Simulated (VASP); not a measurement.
**TlCl (Fm-3m): band edges, masses and strain**

Aim: the gap of TlCl, the masses at its band edges and their response to strain. The start is a computed cell from the Materials Project.

Program: VASP 6.6.1. Level of theory: LDA; plane waves and PAW (Tl_d, Cl), in the first sound run; inputs show where later runs differ. Results are calculated unless marked as measured.

**1. The starting structure**

It takes space group Fm-3m (No. 225, cubic). The conventional cell has a = 6.439 Å, b = 6.439 Å, c = 6.439 Å, α = 90.00°, β = 90.00°, γ = 90.00°. Nearest to Tl lie 6 Cl at 3.22 Å. Nearest to Cl lie 6 Tl at 3.22 Å. Farther neighbours and most contacts between anions are not listed.

Structure file:

```cif
data_structure
_symmetry_space_group_name_H-M 'P 1'
_symmetry_Int_Tables_number 1
_cell_length_a 4.5531
_cell_length_b 4.5531
_cell_length_c 4.5531
_cell_angle_alpha 60.000
_cell_angle_beta 60.000
_cell_angle_gamma 60.000
_cell_volume 66.74
loop_
_atom_site_label
_atom_site_type_symbol
_atom_site_fract_x
_atom_site_fract_y
_atom_site_fract_z
_atom_site_occupancy
Tl1 Tl 0.00000 0.00000 0.00000 1
Cl2 Cl 0.50000 0.50000 0.50000 1
```

**2. Relaxation of the atoms**

The cell is kept as given; the atoms are relaxed first, so that no residual force shifts the band edges.

Contents of INCAR:

```
SYSTEM = TlCl
PREC = Accurate
ENCUT = 400
EDIFF = 1E-06
NELM = 100
ISMEAR = 0
SIGMA = 0.02
LREAL = .FALSE.
ALGO = Normal
GGA = CA
NBANDS = 16
LORBIT = 11
LWAVE = .FALSE.
LCHARG = .FALSE.
KPAR = 4
IBRION = 2
NSW = 40
ISIF = 2
EDIFFG = -0.005
```

Contents of POSCAR:

```
TlCl
1.0
    0.0000000000      3.2195510000      3.2195510000
    3.2195510000      0.0000000000      3.2195510000
    3.2195510000      3.2195510000      0.0000000000
Tl Cl
1 1
Direct
    0.0000000000      0.0000000000      0.0000000000
    0.5000000000      0.5000000000      0.5000000000
```

Contents of KPOINTS:

```
Automatic mesh
0
Gamma
8 8 8
0 0 0
```

The projector-augmented-wave data sets are Tl_d and Cl (LDA family, release 64).

Command:

```
$ mpirun -np 4 vasp_std
```

The program printed:

```text
[banner, memory and clock lines left out]
running    4 mpi-ranks, on    1 nodes
 distrk:  each k-point on    1 cores,    4 groups
 distr:  one band on    1 cores,    1 groups

 POSCAR found type information on POSCAR TlCl
 POSCAR found :  2 types and       2 ions
 LDA part: xc-table for (Slater(with rela. corr.)+CA(PZ))
 , standard interpolation
 POSCAR, INCAR and KPOINTS ok, starting setup
 FFT: planning ... GRIDC
 FFT: planning ... GRID_SOFT
 FFT: planning ... GRID
 WAVECAR not read
 entering main loop
       N       E                     dE             d eps       ncg     rms          rms(c)
DAV:   1     0.827437686551E+02    0.82744E+02   -0.86165E+03   976   0.869E+02
DAV:   2    -0.389652246519E+01   -0.86640E+02   -0.84662E+02  1128   0.203E+02
DAV:   3    -0.721881256035E+01   -0.33223E+01   -0.33179E+01  1152   0.366E+01
DAV:   4    -0.724216619744E+01   -0.23354E-01   -0.23352E-01  1280   0.356E+00
DAV:   5    -0.724255662234E+01   -0.39042E-03   -0.39042E-03  1192   0.416E-01    0.326E+00
DAV:   6    -0.691739496101E+01    0.32516E+00   -0.75744E-01  1136   0.420E+00    0.206E+00
DAV:   7    -0.689781933108E+01    0.19576E-01   -0.10683E-01  1144   0.143E+00    0.116E+00
DAV:   8    -0.689466932355E+01    0.31500E-02   -0.16428E-02  1160   0.841E-01    0.227E-01
DAV:   9    -0.689417972476E+01    0.48960E-03   -0.28898E-03  1176   0.258E-01    0.840E-02
DAV:  10    -0.689428309665E+01   -0.10337E-03   -0.32782E-04  1168   0.936E-02    0.225E-02
DAV:  11    -0.689426553449E+01    0.17562E-04   -0.12522E-04  1144   0.509E-02    0.102E-02
DAV:  12    -0.689426593016E+01   -0.39567E-06   -0.82816E-06  1176   0.163E-02
   1 F= -.68942659E+01 E0= -.68942659E+01  d E =-.689427E+01
 curvature:   0.00 expect dE= 0.000E+00 dE for cont linesearch  0.000E+00
 trial: gam= 0.00000 g(F)=  0.378E-59 g(S)=  0.000E+00 ort = 0.000E+00 (trialstep = 0.100E+01)
 search vector abs. value=  0.100E-09
 reached required accuracy - stopping structural energy minimisation
```

Wall time 5.8 s (4 MPI ranks of Intel Xeon 6975P-C (Granite Rapids), shared host); peak memory 0.59 GiB; 19 s of CPU time.

Lines that name or quote the potential files are left out of all logs, and their timing lines are given in words.

From OUTCAR (step 2):

```text
ion  position               nearest neighbor table
   1  0.000  0.000  0.000-   2 3.22   2 3.22   2 3.22   2 3.22   2 3.22   2 3.22
   2  0.500  0.500  0.500-   1 3.22   1 3.22   1 3.22   1 3.22   1 3.22   1 3.22

  LATTYP: Found a face centered cubic cell.
 ALAT       =     6.4391020000

 Subroutine GETGRP returns: Found 48 space group operations
 (whereof 48 operations were pure point group operations)

The static configuration has the point symmetry O_h .

 Found     29 irreducible k-points:

   k-points           NKPTS =     29   k-points in BZ     NKDIM =     29   number of bands    NBANDS=     16

   dimension x,y,z NGX =    30 NGY =   30 NGZ =   30
   dimension x,y,z NGXF=    60 NGYF=   60 NGZF=   60

   ENCUT  =  400.0 eV  29.40 Ry    5.42 a.u.   7.43  7.43  7.43*2*pi/ulx,y,z

   NELECT =      20.0000    total number of electrons

 k-points in reciprocal lattice and weights: Automatic mesh
   0.00000000  0.00000000  0.00000000       0.002
   0.12500000  0.00000000  0.00000000       0.016
   0.25000000  0.00000000  0.00000000       0.016
   0.37500000  0.00000000  0.00000000       0.016
   0.50000000  0.00000000  0.00000000       0.008
   0.12500000  0.12500000  0.00000000       0.012
   0.25000000  0.12500000  0.00000000       0.047
   0.37500000  0.12500000  0.00000000       0.047
   0.50000000  0.12500000  0.00000000       0.047
[...]
-0.37500000  0.50000000  0.12500000       0.023
  -0.25000000  0.50000000  0.25000000       0.012

 average (electrostatic) potential at core
       1 -86.6613       2 -96.7954

 E-fermi :   1.4435

 k-point     1 :       0.0000    0.0000    0.0000
  band No.  band energies     occupation
    ...
      6      -8.4118      2.00000
      7      -2.8004      2.00000
      8      -0.4932      2.00000
      9      -0.4932      2.00000
     10      -0.4932      2.00000
     11       8.0752      0.00000
     12       8.0752      0.00000
     13       8.0752      0.00000
     14      10.0626      0.00000
     15      10.0626      0.00000
    ...

 k-point     2 :       0.1250    0.0000    0.0000
  band No.  band energies     occupation
    ...
      6      -8.4137      2.00000
      7      -2.9978      2.00000
      8      -0.4700      2.00000
      9      -0.4700      2.00000
     10      -0.2207      2.00000
     11       6.8871      0.00000
     12       7.5797      0.00000
     13       7.5797      0.00000
     14       9.8199      0.00000
     15      10.3736      0.00000
    ...

 k-point     3 :       0.2500    0.0000    0.0000
  band No.  band energies     occupation
    ...
      6      -8.4023      2.00000
      7      -3.3707      2.00000
      8      -0.4114      2.00000
      9      -0.4114      2.00000
     10       0.3732      2.00000
     11       5.2699      0.00000
     12       6.7528      0.00000
     13       6.7528      0.00000
     14       9.7093      0.00000
     15      11.0808      0.00000
    ...

  Total       -1.0720300     -1.0720300     -1.0720300      0.0000000      0.0000000      0.0000000
  in kB      -25.7336619    -25.7336619    -25.7336619      0.0000000      0.0000000      0.0000000
  external PRESSURE =     -25.7336619 kB  Pullay stress =       0.0000000 kB

  energy-cutoff  :      400.00
  volume of cell :       66.74
      direct lattice vectors                 reciprocal lattice vectors
     0.000000000  3.219551000  3.219551000    -0.155301158  0.155301158  0.155301158
     3.219551000  0.000000000  3.219551000     0.155301158 -0.155301158  0.155301158
     3.219551000  3.219551000  0.000000000     0.155301158  0.155301158 -0.155301158

 POSITION                                       TOTAL-FORCE (eV/Angst)
 -----------------------------------------------------------------------------------
      0.00000      0.00000      0.00000         0.000000     -0.000000      0.000000
      3.21955      3.21955      3.21955        -0.000000      0.000000     -0.000000
 -----------------------------------------------------------------------------------
    total drift:                                0.000000      0.000000      0.000000

  FREE ENERGIE OF THE ION-ELECTRON SYSTEM (eV)
  ---------------------------------------------------
  free  energy   TOTEN  =        -6.8942659302 eV

  energy  without entropy=       -6.8942659302  energy(sigma->0) =       -6.89426593

 reached required accuracy - stopping structural energy minimisation

 total charge
# of ion       s       p       d       tot
------------------------------------------
    1        1.309   0.126   9.660  11.095
    2        1.599   3.459   0.000   5.058
--------------------------------------------------
tot          2.908   3.586   9.660  16.154

[... 3 further parts left out ...]
```

The gap is read on the k-mesh alone, so it is an upper bound where the band edges lie off the mesh. The run keeps the 48 symmetry operations of its start, so it cannot find a distortion of lower symmetry.

The forces vanish from the start, and no atom moves.

This step gave:

```
SCF cycles                     : 12
electrons                      : 20
bands                          : 16
irreducible k-points           : 29
symmetry operations            : 48
free energy (TOTEN)            : -6.894 eV
Fermi energy                   : 1.444 eV
pressure                       : -2.573 GPa
metallic                       : no
valence top at k               : 0.5, 0, 0
conduction bottom at k         : 0.5, 0, 0
least direct gap at k          : 0.5, 0, 0
gap on the k-mesh              : 2.143 eV
least direct gap on the k-mesh : 2.143 eV
```

**3. Bands on a dense mesh**

A dense even mesh and a path are solved together, since either alone can miss a band edge.

INCAR: that of step 2 with these lines changed.

```diff
@@ -10,3 +10,3 @@
 GGA = CA
-NBANDS = 16
+NBANDS = 22
 LORBIT = 11
@@ -15,5 +15,2 @@
 KPAR = 4
-IBRION = 2
-NSW = 40
 ISIF = 2
-EDIFFG = -0.005
```

POSCAR is that of step 2.

Contents of KPOINTS:

```
Automatic mesh
0
Gamma
10 10 10
0 0 0
```

Contents of KPOINTS_OPT:

```
Line mode
24
Line-mode
Reciprocal
  0.00000000   0.00000000   0.00000000 GAMMA
  0.50000000   0.00000000   0.50000000 X

  0.50000000   0.00000000   0.50000000 X
  0.50000000   0.25000000   0.75000000 W

  0.50000000   0.25000000   0.75000000 W
  0.37500000   0.37500000   0.75000000 K

  0.37500000   0.37500000   0.75000000 K
  0.00000000   0.00000000   0.00000000 GAMMA

  0.00000000   0.00000000   0.00000000 GAMMA
  0.50000000   0.50000000   0.50000000 L

  0.50000000   0.50000000   0.50000000 L
  0.62500000   0.25000000   0.62500000 U

  0.62500000   0.25000000   0.62500000 U
  0.50000000   0.25000000   0.75000000 W

  0.50000000   0.25000000   0.75000000 W
  0.50000000   0.50000000   0.50000000 L

  0.50000000   0.50000000   0.50000000 L
  0.37500000   0.37500000   0.75000000 K

  0.62500000   0.25000000   0.62500000 U
  0.50000000   0.00000000   0.50000000 X
```

Command:

```
$ mpirun -np 4 vasp_std
```

The program printed:

```text
[... set-up lines as in an earlier step ...]
 entering main loop
       N       E                     dE             d eps       ncg     rms          rms(c)
DAV:   1     0.858916535575E+02    0.85892E+02   -0.81338E+03  2164   0.631E+02
DAV:   2    -0.351578563270E+01   -0.89407E+02   -0.85907E+02  2470   0.173E+02
DAV:   3    -0.721257294489E+01   -0.36968E+01   -0.36803E+01  2556   0.300E+01
DAV:   4    -0.724211679804E+01   -0.29544E-01   -0.29541E-01  2356   0.317E+00
DAV:   5    -0.724257685241E+01   -0.46005E-03   -0.46005E-03  2642   0.387E-01    0.326E+00
DAV:   6    -0.691710756476E+01    0.32547E+00   -0.52362E-01  2312   0.306E+00    0.197E+00
DAV:   7    -0.689830773237E+01    0.18800E-01   -0.97048E-02  2482   0.107E+00    0.122E+00
DAV:   8    -0.689553472600E+01    0.27730E-02   -0.21981E-02  2344   0.716E-01    0.442E-01
DAV:   9    -0.689435419579E+01    0.11805E-02   -0.19012E-03  2386   0.181E-01    0.217E-01
DAV:  10    -0.689429178354E+01    0.62412E-04   -0.58204E-04  2398   0.959E-02    0.138E-02
DAV:  11    -0.689429145096E+01    0.33258E-06   -0.38180E-05  2560   0.240E-02    0.257E-02
DAV:  12    -0.689429135402E+01    0.96948E-07   -0.25551E-06  2300   0.710E-03
   1 F= -.68942914E+01 E0= -.68942914E+01  d E =-.135868E-26
 Start KPOINTS_OPT (optional k-point list driver)
k-point batch [1-47\240]
       N       E                     dE             ncg
DAV:   1    -0.134809390213E+04   -0.21752E+05     2164
DAV:   2    -0.543648386182E+04   -0.40884E+04     2492
DAV:   3    -0.558649999649E+04   -0.15002E+03     2564
DAV:   4    -0.558774052226E+04   -0.12405E+01     2336
DAV:   5    -0.558775991065E+04   -0.19388E-01     2734
DAV:   6    -0.558776030722E+04   -0.39657E-03     2450
DAV:   7    -0.558776031744E+04   -0.10220E-04     2734
DAV:   8    -0.558776031768E+04   -0.23919E-06     1694
[...]
k-point batch [236-240\240]
       N       E                     dE             ncg
DAV:   1     0.224455275238E+05   -0.29050E+04      228
DAV:   2     0.220101870562E+05   -0.43534E+03      274
DAV:   3     0.219943923797E+05   -0.15795E+02      282
DAV:   4     0.219942628943E+05   -0.12949E+00      232
DAV:   5     0.219942608562E+05   -0.20381E-02      292
DAV:   6     0.219942608163E+05   -0.39930E-04      266
DAV:   7     0.219942608154E+05   -0.94320E-06      292
```

Wall time 36 s (4 MPI ranks); peak memory 0.79 GiB; 2.3 min of CPU time.

Parts of OUTCAR (step 3):

```text
The static configuration has the point symmetry O_h .

 Found     47 irreducible k-points:

   k-points           NKPTS =     47   k-points in BZ     NKDIM =     47   number of bands    NBANDS=     22

   NELECT =      20.0000    total number of electrons

 E-fermi :   1.4826

 k-point     1 :       0.0000    0.0000    0.0000
  band No.  band energies     occupation
    ...
      6      -8.4119      2.00000
      7      -2.8004      2.00000
      8      -0.4934      2.00000
      9      -0.4934      2.00000
     10      -0.4934      2.00000
     11       8.0752      0.00000
     12       8.0752      0.00000
     13       8.0752      0.00000
     14      10.0625      0.00000
     15      10.0625      0.00000
    ...

 k-point     2 :       0.1000    0.0000    0.0000
  band No.  band energies     occupation
    ...
      6      -8.4139      2.00000
      7      -2.9332      2.00000
      8      -0.4783      2.00000
      9      -0.4783      2.00000
     10      -0.3124      2.00000
     11       7.2195      0.00000
     12       7.7345      0.00000
     13       7.7345      0.00000
     14       9.8880      0.00000
     15      10.2723      0.00000
    ...

  Total       -1.0709723     -1.0709723     -1.0709723     -0.0000000     -0.0000000      0.0000000
  in kB      -25.7082731    -25.7082731    -25.7082731     -0.0000000     -0.0000000      0.0000000
  external PRESSURE =     -25.7082731 kB  Pullay stress =       0.0000000 kB

 POSITION                                       TOTAL-FORCE (eV/Angst)
 -----------------------------------------------------------------------------------
      0.00000      0.00000      0.00000        -0.000000     -0.000000      0.000000
      3.21955      3.21955      3.21955         0.000000      0.000000     -0.000000
 -----------------------------------------------------------------------------------
    total drift:                                0.000000      0.000000      0.000000

  FREE ENERGIE OF THE ION-ELECTRON SYSTEM (eV)
  ---------------------------------------------------
  free  energy   TOTEN  =        -6.8942913540 eV

  energy  without entropy=       -6.8942913540  energy(sigma->0) =       -6.89429135

[... 7 parts as in an earlier step ...]

[... 6 further parts left out ...]
```

This step gave:

```
bands                             : 22
irreducible k-points              : 47
Fermi energy                      : 1.483 eV
pressure                          : -2.571 GPa
least gap on mesh and path        : 2.143 eV
least direct gap on mesh and path : 2.143 eV
```

The electronic bands at the labelled points (eV, zero at the valence-band top; v1 is the highest filled band, c1 the lowest empty one):

| point | v4 | v3 | v2 | v1 | c1 | c2 | c3 | c4 |
| --- | --- | --- | --- | --- | --- | --- | --- | --- |
| Γ | -4.14 | -1.83 | -1.83 | -1.83 | 6.74 | 6.74 | 6.74 | 8.72 |
| 0.52 of the way | -4.50 | -2.08 | -2.08 | -1.13 | 3.78 | 6.01 | 6.01 | 6.90 |
| X | -3.63 | -3.12 | -2.31 | -2.31 | 4.80 | 6.05 | 6.05 | 6.21 |
| 0.48 of the way | -3.99 | -3.01 | -2.42 | -1.63 | 4.79 | 5.15 | 5.24 | 7.54 |
| W | -4.24 | -2.72 | -2.72 | -0.93 | 4.19 | 4.84 | 4.84 | 9.58 |
| 0.52 of the way | -4.28 | -2.85 | -2.37 | -1.12 | 4.17 | 4.78 | 5.13 | 8.48 |
| K | -4.32 | -2.89 | -2.07 | -1.37 | 4.16 | 4.77 | 5.40 | 7.96 |
| 0.48 of the way | -4.76 | -2.17 | -1.64 | -0.61 | 3.34 | 4.98 | 5.24 | 9.45 |
| Γ | -4.14 | -1.83 | -1.83 | -1.83 | 6.74 | 6.74 | 6.74 | 8.72 |
| 0.48 of the way | -4.68 | -1.76 | -1.76 | -1.02 | 4.06 | 5.48 | 5.48 | 8.36 |
| L | -5.11 | -1.66 | -1.66 | 0.00 | 2.14 | 4.58 | 4.58 | 9.07 |
| 0.48 of the way | -4.89 | -2.16 | -1.80 | -0.53 | 2.84 | 4.73 | 4.84 | 9.26 |
| U | -4.32 | -2.89 | -2.07 | -1.37 | 4.16 | 4.77 | 5.40 | 7.96 |
| 0.52 of the way | -4.28 | -2.84 | -2.41 | -1.09 | 4.18 | 4.79 | 5.09 | 8.56 |
| W | -4.24 | -2.72 | -2.72 | -0.93 | 4.19 | 4.84 | 4.84 | 9.58 |
| 0.52 of the way | -4.81 | -2.22 | -1.94 | -0.60 | 3.01 | 4.77 | 4.88 | 9.53 |
| L | -5.11 | -1.66 | -1.66 | 0.00 | 2.14 | 4.58 | 4.58 | 9.07 |
| 0.48 of the way | -4.89 | -2.16 | -1.80 | -0.53 | 2.84 | 4.73 | 4.84 | 9.26 |
| K | -4.32 | -2.89 | -2.07 | -1.37 | 4.16 | 4.77 | 5.40 | 7.96 |
| jump to U | -4.32 | -2.89 | -2.07 | -1.37 | 4.16 | 4.77 | 5.40 | 7.96 |
| 0.48 of the way | -3.91 | -3.05 | -2.24 | -1.96 | 4.79 | 5.13 | 5.83 | 7.02 |
| X | -3.63 | -3.12 | -2.31 | -2.31 | 4.80 | 6.05 | 6.05 | 6.21 |

Of the projections kept (Tl, Cl), the largest for each band there; the rest of the weight can lie on other orbitals:

| point | v4 | v3 | v2 | v1 | c1 | c2 | c3 | c4 |
| --- | --- | --- | --- | --- | --- | --- | --- | --- |
| Γ | Tl 0.88 | Cl 0.98 | Cl 0.98 | Cl 0.98 | Tl 0.91 | Tl 0.91 | Tl 0.91 | Tl 1.00 |
| X | Tl 0.99 | Cl 0.89 | Cl 0.94 | Cl 0.94 | Cl 0.60 | Tl 0.69 | Tl 0.69 | Tl 1.00 |
| W | Tl 0.82 | Cl 0.91 | Cl 0.91 | Cl 0.74 | Tl 0.92 | Cl 0.52 | Cl 0.52 | Tl 0.92 |
| K | Tl 0.79 | Cl 0.90 | Cl 0.95 | Cl 0.66 | Tl 0.64 | Cl 0.56 | Tl 0.78 | Tl 0.92 |
| Γ | Tl 0.88 | Cl 0.98 | Cl 0.98 | Cl 0.98 | Tl 0.91 | Tl 0.91 | Tl 0.91 | Tl 1.00 |
| L | Tl 0.73 | Cl 0.96 | Cl 0.96 | Cl 0.63 | Tl 0.81 | Tl 1.00 | Tl 1.00 | Tl 0.54 |

The electronic bands as a text plot (rows in eV, shown from -5.1 to 8.1 only):

```
    7.9 |  +            +                      +
    7.3 |   +      +                                          +
    6.8 |++  ++   +              +++                           +
    6.2 |  +++++++             +++ ++                           +
    5.7 | +       ++          +++   ++         +              +++
    5.1 |          ++++++++++++       ++    +++ ++++++     +++ +
    4.6 |  +    +++++++++++ +  +     +  ++++++++++  +++++++++++++
    4.0 |   ++++     +++++    +       +       ++++++         +
    3.4 |                 +  +               +      +       +
    2.9 |                  ++          +    +        ++    +
    2.3 |                               ++++           ++++
    1.8 |
    1.2 |
    0.7 |
    0.1 |                                **            ***
   -0.4 |                  ***         **  **        **   **
   -1.0 |  ***       *** **   **     **      ** *****       *
   -1.5 | *   *     *   *  ******* **********  *      *****  **
   -2.1 |***********    ***  ********      ******   ***   *******
   -2.6 |       *  **********                ********       **
   -3.2 |        ****                                         ***
   -3.7 |       ****                                           **
   -4.3 |*******    ******     *******        ******         **
   -4.8 |                 *****       ********      *********
         Γ       X    W  K        Γ      L     U  W     L   K|U X
```

At this level the gap is 2.14 eV. At -2.6 GPa the cell is away from the equilibrium volume of this level: left free, it would shrink.

[end of part 1 of 8]

[Lines on the potential files, build, host, timing and source positions are cut from VASP's logs without a mark.]

[Logs are printed without paths, hosts, clocks, repeated set-up lines and the standing remarks that a program may print on its own settings, such as how far it seeks lower states.]

[Hosts, paths, dates, database ids (printed as entryN), source tags and the programs' standing remarks are cut or masked in the printed files.]

[In band tables of VASP the shares of atoms and orbitals are scaled to a sum of 1 inside the atoms' spheres.]

[Gaps and slopes under strain along one axis are those of the sampled path and mesh points; where strain splits equal valleys, another of them can be the edge.]
